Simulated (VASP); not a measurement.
# How U changes CrO2

What does DFT+U do to CrO2? The start is a cell from a database of measured crystal structures.

Program: VASP 6.6.1. Level of theory: PBEsol, spin-polarised from a ferromagnetic start; plane waves and PAW (Cr_pv, O), in the first sound run; inputs show where later runs differ. Results are calculated unless marked as measured.

## 1. Starting point

Symmetry: P4_2/mnm, No. 136, tetragonal system. Conventional cell: a = 4.421 Å, b = 4.421 Å, c = 2.917 Å, α = 90.00°, β = 90.00°, γ = 90.00°. Nearest to Cr lie 6 O at 1.88 to 1.92 Å. Nearest to O lie 3 Cr at 1.88 to 1.92 Å. Farther neighbours and most contacts between anions are not listed.

## 2. Series over U, start order fm, U 0

U penalises partly filled orbitals; repeating the run over U shows how far moments and gap depend on it.

INCAR reads:

```
SYSTEM = CrO2
PREC = Accurate
ENCUT = 480
EDIFF = 1E-06
NELM = 150
ISMEAR = 0
SIGMA = 0.05
LREAL = .FALSE.
ALGO = Normal
GGA = PS
NBANDS = 33
ISPIN = 2
MAGMOM = 3 3 0 0 0 0
LASPH = .TRUE.
LMAXMIX = 4
LORBIT = 11
LWAVE = .FALSE.
LCHARG = .FALSE.
AMIX = 0.2
BMIX = 1E-04
AMIX_MAG = 0.8
BMIX_MAG = 1E-04
NEDOS = 1200
```

POSCAR reads:

```
CrO2
1.0
    4.4210000000      0.0000000000      0.0000000000
    0.0000000000      4.4210000000      0.0000000000
    0.0000000000      0.0000000000      2.9170000000
Cr O
2 4
Direct
    0.5000000000      0.5000000000      0.5000000000
    0.0000000000      0.0000000000      0.0000000000
    0.8010000000      0.1990000000      0.5000000000
    0.6990000000      0.6990000000      0.0000000000
    0.1990000000      0.8010000000      0.5000000000
    0.3010000000      0.3010000000      0.0000000000
```

KPOINTS reads:

```
Automatic mesh
0
Gamma
4 4 6
0 0 0
```

Potentials, in the order of the species: Cr_pv and O (PBE family, release 64).

Launch:

```console
> mpirun -np 1 vasp_std
```

Output:

```text
[banner, memory and clock lines left out]
running    1 mpi-ranks, on    1 nodes
 distrk:  each k-point on    1 cores,    1 groups
 distr:  one band on    1 cores,    1 groups

 POSCAR found type information on POSCAR CrO
 POSCAR found :  2 types and       6 ions
|                                                                             |
|               ----> ADVICE to this user running VASP <----                  |
|                                                                             |
|     You enforced a specific xc type in the INCAR file but a different       |
|     [... a line on the potential file left out ...]
|     I HOPE YOU KNOW WHAT YOU ARE DOING!                                     |
|                                                                             |

 LDA part: xc-table for (Slater+PW92), standard interpolation
 POSCAR, INCAR and KPOINTS ok, starting setup
 FFT: planning ... GRIDC
 FFT: planning ... GRID_SOFT
 FFT: planning ... GRID
 WAVECAR not read
 entering main loop
       N       E                     dE             d eps       ncg     rms          rms(c)
DAV:   1     0.569049339330E+03    0.56905E+03   -0.25353E+04  3168   0.154E+03
DAV:   2    -0.175580579441E+02   -0.58661E+03   -0.54203E+03  3538   0.472E+02
DAV:   3    -0.669869546574E+02   -0.49429E+02   -0.48703E+02  3345   0.150E+02
DAV:   4    -0.680210218580E+02   -0.10341E+01   -0.10283E+01  3812   0.212E+01
DAV:   5    -0.680480220909E+02   -0.27000E-01   -0.26992E-01  3920   0.304E+00    0.425E+01
DAV:   6    -0.531461262963E+02    0.14902E+02   -0.23800E+01  3823   0.514E+01    0.171E+01
DAV:   7    -0.532212215442E+02   -0.75095E-01   -0.45811E+00  3774   0.171E+01    0.123E+01
DAV:   8    -0.530616123485E+02    0.15961E+00   -0.82556E-01  3441   0.106E+01    0.121E+01
DAV:   9    -0.536100589635E+02   -0.54845E+00   -0.11890E+00  3585   0.147E+01    0.814E+00
DAV:  10    -0.530451866740E+02    0.56487E+00   -0.82099E-01  3866   0.105E+01    0.254E+00
DAV:  11    -0.530087524692E+02    0.36434E-01   -0.14761E-01  4053   0.375E+00    0.660E-01
DAV:  12    -0.530071371234E+02    0.16153E-02   -0.96660E-03  3807   0.720E-01    0.508E-01
DAV:  13    -0.530048530344E+02    0.22841E-02   -0.16917E-02  3318   0.112E+00    0.278E-01
DAV:  14    -0.530048628941E+02   -0.98598E-05   -0.51188E-04  4497   0.195E-01    0.119E-01
DAV:  15    -0.530048214360E+02    0.41458E-04   -0.30760E-04  3624   0.106E-01    0.500E-02
DAV:  16    -0.530048163972E+02    0.50388E-05   -0.60912E-05  3539   0.104E-01    0.349E-02
DAV:  17    -0.530048126190E+02    0.37782E-05   -0.13495E-05  4285   0.397E-02    0.149E-02
DAV:  18    -0.530048134598E+02   -0.84080E-06   -0.14687E-06  2378   0.848E-03
   1 F= -.53004813E+02 E0= -.53003162E+02  d E =-.330267E-02  mag=     4.0000
```

Wall time 74 s (1 MPI rank of AMD EPYC 7R43, shared host); peak memory 0.17 GiB.

The logs omit lines about the potential files and the build; timing stands in the text.

From OUTCAR (step 2):

```text
ion  position               nearest neighbor table
   1  0.500  0.500  0.500-   3 1.88   5 1.88   4 1.92   6 1.92   4 1.92   6 1.92
   2  0.000  0.000  0.000-   4 1.88   6 1.88   5 1.92   3 1.92   3 1.92   5 1.92
   3  0.801  0.199  0.500-   1 1.88   2 1.92   2 1.92
   4  0.699  0.699  0.000-   2 1.88   1 1.92   1 1.92
   5  0.199  0.801  0.500-   1 1.88   2 1.92   2 1.92
   6  0.301  0.301  0.000-   2 1.88   1 1.92   1 1.92

  LATTYP: Found a simple tetragonal cell.
 ALAT       =     4.4210000000
 C/A-ratio  =     0.6598054739

 Subroutine GETGRP returns: Found 16 space group operations
 (whereof  8 operations were pure point group operations)

The static configuration has the point symmetry D_2h.
 The point group associated with its full space group is D_4h.

 Found     24 irreducible k-points:

   k-points           NKPTS =     24   k-points in BZ     NKDIM =     24   number of bands    NBANDS=     33

   dimension x,y,z NGX =    32 NGY =   32 NGZ =   24
   dimension x,y,z NGXF=    64 NGYF=   64 NGZF=   48

   ENCUT  =  480.0 eV  35.28 Ry    5.94 a.u.   7.90  7.90  5.21*2*pi/ulx,y,z

   NELECT =      48.0000    total number of electrons

 k-points in reciprocal lattice and weights: Automatic mesh
   0.00000000  0.00000000  0.00000000       0.010
   0.25000000  0.00000000  0.00000000       0.042
   0.50000000  0.00000000  0.00000000       0.021
   0.25000000  0.25000000  0.00000000       0.042
   0.50000000  0.25000000  0.00000000       0.042
   0.50000000  0.50000000  0.00000000       0.010
   0.00000000  0.00000000  0.16666667       0.021
   0.25000000  0.00000000  0.16666667       0.083
   0.50000000  0.00000000  0.16666667       0.042
[...]
0.50000000  0.25000000  0.50000000       0.042
   0.50000000  0.50000000  0.50000000       0.010

 average (electrostatic) potential at core
       1 -71.6521       2 -71.6521       3 -69.7663       4 -69.7663       5 -69.7663
       6 -69.7663

 E-fermi :   5.5779

 spin component 1
 k-point     1 :       0.0000    0.0000    0.0000
  band No.  band energies     occupation
    ...
     23       4.3252      1.00000
     24       4.4115      1.00000
     25       4.4395      1.00000
     26       4.4395      1.00000
     27       4.9304      1.00000
     28       6.6837      0.00000
     29       6.7867      0.00000
     30       9.2332      0.00000
     31       9.2332      0.00000
     32      10.2426      0.00000
    ...

 k-point     2 :       0.2500    0.0000    0.0000
  band No.  band energies     occupation
    ...
     23       4.5818      1.00000
     24       4.7997      1.00000
     25       4.8133      1.00000
     26       5.1167      1.00000
     27       5.1932      1.00000
     28       6.5254      0.00000
     29       7.4826      0.00000
     30       9.0395      0.00000
     31       9.0947      0.00000
     32       9.9478      0.00000
    ...

 k-point     3 :       0.5000    0.0000    0.0000
  band No.  band energies     occupation
    ...
     22       3.9514      1.00000
     23       4.7819      1.00000
     24       4.7819      1.00000
     25       5.3118      1.00000
     26       5.3118      1.00000
     27       5.9045      0.00000
     28       5.9045      0.00000
     29       8.8913      0.00000
     30       8.8913      0.00000
     31       8.8935      0.00000
    ...

 k-point     4 :       0.2500    0.2500    0.0000
  band No.  band energies     occupation
    ...
     22       4.0990      1.00000
     23       4.2467      1.00000
     24       4.4514      1.00000
     25       4.8332      1.00000
     26       5.3487      1.00000
     27       5.7433      0.00000
     28       6.5210      0.00000
     29       7.7009      0.00000
     30       8.8864      0.00000
     31       9.2212      0.00000
    ...

 k-point     5 :       0.5000    0.2500    0.0000
  band No.  band energies     occupation
    ...
     22       3.3252      1.00000
     23       4.5782      1.00000
     24       4.5782      1.00000
     25       4.9324      1.00000
     26       4.9324      1.00000
     27       6.2570      0.00000
     28       6.2570      0.00000
     29       8.5964      0.00000
     30       8.5964      0.00000
     31       9.0592      0.00000
    ...

 k-point     6 :       0.5000    0.5000    0.0000
  band No.  band energies     occupation
    ...
     22       3.3726      1.00000
     23       4.0766      1.00000
     24       4.0766      1.00000
     25       4.4638      1.00000
     26       4.4638      1.00000
     27       6.4837      0.00000
     28       6.4837      0.00000
     29       8.3137      0.00000
     30       8.3137      0.00000
     31       9.2101      0.00000
    ...

  Total       -2.0299873     -2.0299873     -2.8805527      0.0000000      0.0000000      0.0000000
  in kB      -57.0461625    -57.0461625    -80.9485278      0.0000000      0.0000000      0.0000000
  external PRESSURE =     -65.0136176 kB  Pullay stress =       0.0000000 kB

  energy-cutoff  :      480.00
  volume of cell :       57.01
      direct lattice vectors                 reciprocal lattice vectors
     4.421000000  0.000000000  0.000000000     0.226193169  0.000000000  0.000000000
     0.000000000  4.421000000  0.000000000     0.000000000  0.226193169  0.000000000
     0.000000000  0.000000000  2.917000000     0.000000000  0.000000000  0.342817964

 POSITION                                       TOTAL-FORCE (eV/Angst)
 -----------------------------------------------------------------------------------
      2.21050      2.21050      1.45850        -0.000000      0.000000      0.000000
      0.00000      0.00000      0.00000        -0.000000      0.000000      0.000000
      3.54122      0.87978      1.45850         0.234223     -0.234223      0.000000
      3.09028      3.09028      0.00000        -0.234223     -0.234223      0.000000
      0.87978      3.54122      1.45850        -0.234223      0.234223     -0.000000
      1.33072      1.33072      0.00000         0.234223      0.234223     -0.000000
 -----------------------------------------------------------------------------------
    total drift:                                0.000000     -0.000000     -0.000000

  FREE ENERGIE OF THE ION-ELECTRON SYSTEM (eV)
  ---------------------------------------------------
  free  energy   TOTEN  =       -53.0048134598 eV

  energy  without entropy=      -53.0015107876  energy(sigma->0) =      -53.00316212

 total charge
# of ion       s       p       d       tot
------------------------------------------
    1        0.361   6.472   4.041  10.873
    2        0.361   6.472   4.041  10.873
    3        1.571   3.444   0.000   5.015
    4        1.571   3.444   0.000   5.015
    5        1.571   3.444   0.000   5.015
    6        1.571   3.444   0.000   5.015
--------------------------------------------------
tot          7.005  26.720   8.081  41.805

 magnetization (x)
# of ion       s       p       d       tot
------------------------------------------
    1        0.021   0.031   2.028   2.080
    2        0.021   0.031   2.028   2.080
    3       -0.003  -0.067   0.000  -0.070
    4       -0.003  -0.067   0.000  -0.070
    5       -0.003  -0.067   0.000  -0.070
    6       -0.003  -0.067   0.000  -0.070
--------------------------------------------------
tot          0.030  -0.206   4.056   3.880

[... 6 further parts left out ...]
```

The magnetic state follows from one typed start and may not be the lowest. The k-mesh is coarse for a metal. The PAW data sets were made with PBE, which is usual practice but a small mismatch for other functionals. Oxides and halides of Cr are often magnetic insulators, and a metal at this level, without U or exact exchange, may be an artefact, though some of them are metals in fact.

Numbers from this step:

- electronic cycles: 18
- electrons: 48
- free energy (TOTEN): -53.0048 eV
- energy at zero smearing: -53.0032 eV
- Fermi energy: 5.578 eV
- moment of the cell, from the last line of the log: 4 μB
- labelled metallic, from the levels on this mesh: yes
- DOS at the Fermi level: 3.165 states/eV/cell

Spin moment in the PAW sphere by atom:

| atom | spin moment in the PAW sphere (μB) |
| --- | --- |
| Cr1 | 2.08 |
| Cr2 | 2.08 |
| O3 | -0.07 |
| O4 | -0.07 |
| O5 | -0.07 |
| O6 | -0.07 |

The density of states has structure finer than the step of the table below, so its rows give means over 0.5 eV, whole bins alone (the curve runs from -12.0 to 4.61 eV). Peaks (eV: height): total up -6.29: 4.81, -3.78: 3.63, -0.98: 4.51, -0.69: 6.52; total down -5.91: 4.56, -2.72: 4.37, 2.10: 6.54, 3.94: 4.26; Cr s down -6.68: 0.141, -6.39: 0.250, -6.10: 0.218, -4.36: 0.119; Cr p up -6.29: 0.241, -4.17: 0.237, -3.88: 0.211, -3.49: 0.198.

Means over bins of 0.096 eV. Density of states against energy, zero at the Fermi level; means over each step; 7 of 12 lines; values in states/eV/cell:

| energy (eV) | total up | total down | Cr s up | Cr s down | Cr p up | Cr p down | Cr d up |
| --- | --- | --- | --- | --- | --- | --- | --- |
| -8.5 | 0 | 0 | 0 | 0 | 0 | 0 | 0 |
| -8.0 | 0.00797 | 0 | 0.00137 | 0 | 0 | 0 | 0.00146 |
| -7.5 | 0.234 | 0.0181 | 0.0271 | 0.00323 | 0.00209 | 0 | 0.0601 |
| -7.0 | 1.18 | 0.316 | 0.0901 | 0.0374 | 0.0263 | 0.00403 | 0.321 |
| -6.5 | 2.70 | 1.61 | 0.120 | 0.131 | 0.110 | 0.0464 | 0.656 |
| -6.0 | 2.72 | 3.24 | 0.0564 | 0.112 | 0.0851 | 0.137 | 0.793 |
| -5.5 | 1.82 | 2.13 | 0.0335 | 0.0420 | 0.0292 | 0.0569 | 0.661 |
| -5.0 | 2.07 | 2.12 | 0.0584 | 0.0426 | 0.0637 | 0.0479 | 0.550 |
| -4.5 | 1.95 | 2.17 | 0.0611 | 0.0614 | 0.0770 | 0.0633 | 0.403 |
| -4.0 | 2.58 | 2.40 | 0.0360 | 0.0361 | 0.164 | 0.136 | 0.482 |
| -3.5 | 2.83 | 2.67 | 0.0272 | 0.0345 | 0.136 | 0.166 | 0.665 |
| -3.0 | 1.76 | 2.03 | 0.0144 | 0.00790 | 0.0571 | 0.0621 | 0.446 |
| -2.5 | 1.79 | 1.86 | 0.00898 | 0.0146 | 0.0434 | 0.0489 | 0.455 |
| -2.0 | 1.52 | 2.52 | 0.00979 | 0.00787 | 0.0264 | 0.0379 | 0.290 |
| -1.5 | 1.00 | 0.801 | 0.00422 | 4.9e-4 | 0.00849 | 0.00706 | 0.414 |
| -1.0 | 2.55 | 0.141 | 0.0203 | 9.4e-5 | 0.0241 | 2.5e-4 | 1.74 |
| -0.5 | 4.24 | 2.9e-4 | 0.0346 | 0 | 0.0540 | 0 | 3.17 |
| 0.0 | 1.75 | 0 | 0.00389 | 0 | 0.0218 | 0 | 1.11 |
| 0.5 | 2.19 | 0.276 | 0.00222 | 0.00105 | 0.00317 | 7.5e-4 | 1.34 |
| 1.0 | 1.15 | 2.30 | 0.00100 | 0.00797 | 0.00136 | 0.00696 | 0.748 |
| 1.5 | 0.418 | 3.37 | 0.00296 | 0.0217 | 0.00189 | 0.0195 | 0.339 |
| 2.0 | 1.46 | 4.24 | 0.0106 | 0.0211 | 0.0197 | 0.0229 | 1.08 |
| 2.5 | 0.761 | 1.78 | 0.00806 | 0.00550 | 0.0110 | 0.00440 | 0.509 |
| 3.0 | 1.93 | 0.968 | 0.0239 | 0.00745 | 0.0306 | 0.00531 | 1.25 |
| 3.5 | 1.81 | 1.37 | 0.0272 | 0.0142 | 0.0130 | 0.0150 | 1.10 |
| 4.0 | 1.31 | 1.95 | 0.0836 | 0.0264 | 0.00783 | 0.0246 | 0.782 |

Force by atom:

| atom | x (eV/Å) | y (eV/Å) | z (eV/Å) | size |
| --- | --- | --- | --- | --- |
| Cr1 | 0.000 | 0.000 | 0.000 | 0.000 |
| Cr2 | 0.000 | 0.000 | 0.000 | 0.000 |
| O3 | 0.234 | -0.234 | 0.000 | 0.331 |
| O4 | -0.234 | -0.234 | 0.000 | 0.331 |
| O5 | -0.234 | 0.234 | 0.000 | 0.331 |
| O6 | 0.234 | 0.234 | 0.000 | 0.331 |

The density of states is cut at 4.6 eV, since the bands computed begin to run out above.

Energy at zero smearing: -53.00316 eV.

[end of part 1 of 3]

[Lines on the potential files, build, host, timing and source positions are cut from VASP's logs without a mark.]

[Logs are printed without paths, hosts, clocks, repeated set-up lines and the standing remarks that a program may print on its own settings, such as how far it seeks lower states.]

[Hosts, paths, dates, database ids (printed as entryN), source tags and the programs' standing remarks are cut or masked in the printed files.]

[In band tables of VASP the shares of atoms and orbitals are scaled to a sum of 1 inside the atoms' spheres.]

[Runs that stopped without an error message from VASP are left out.]
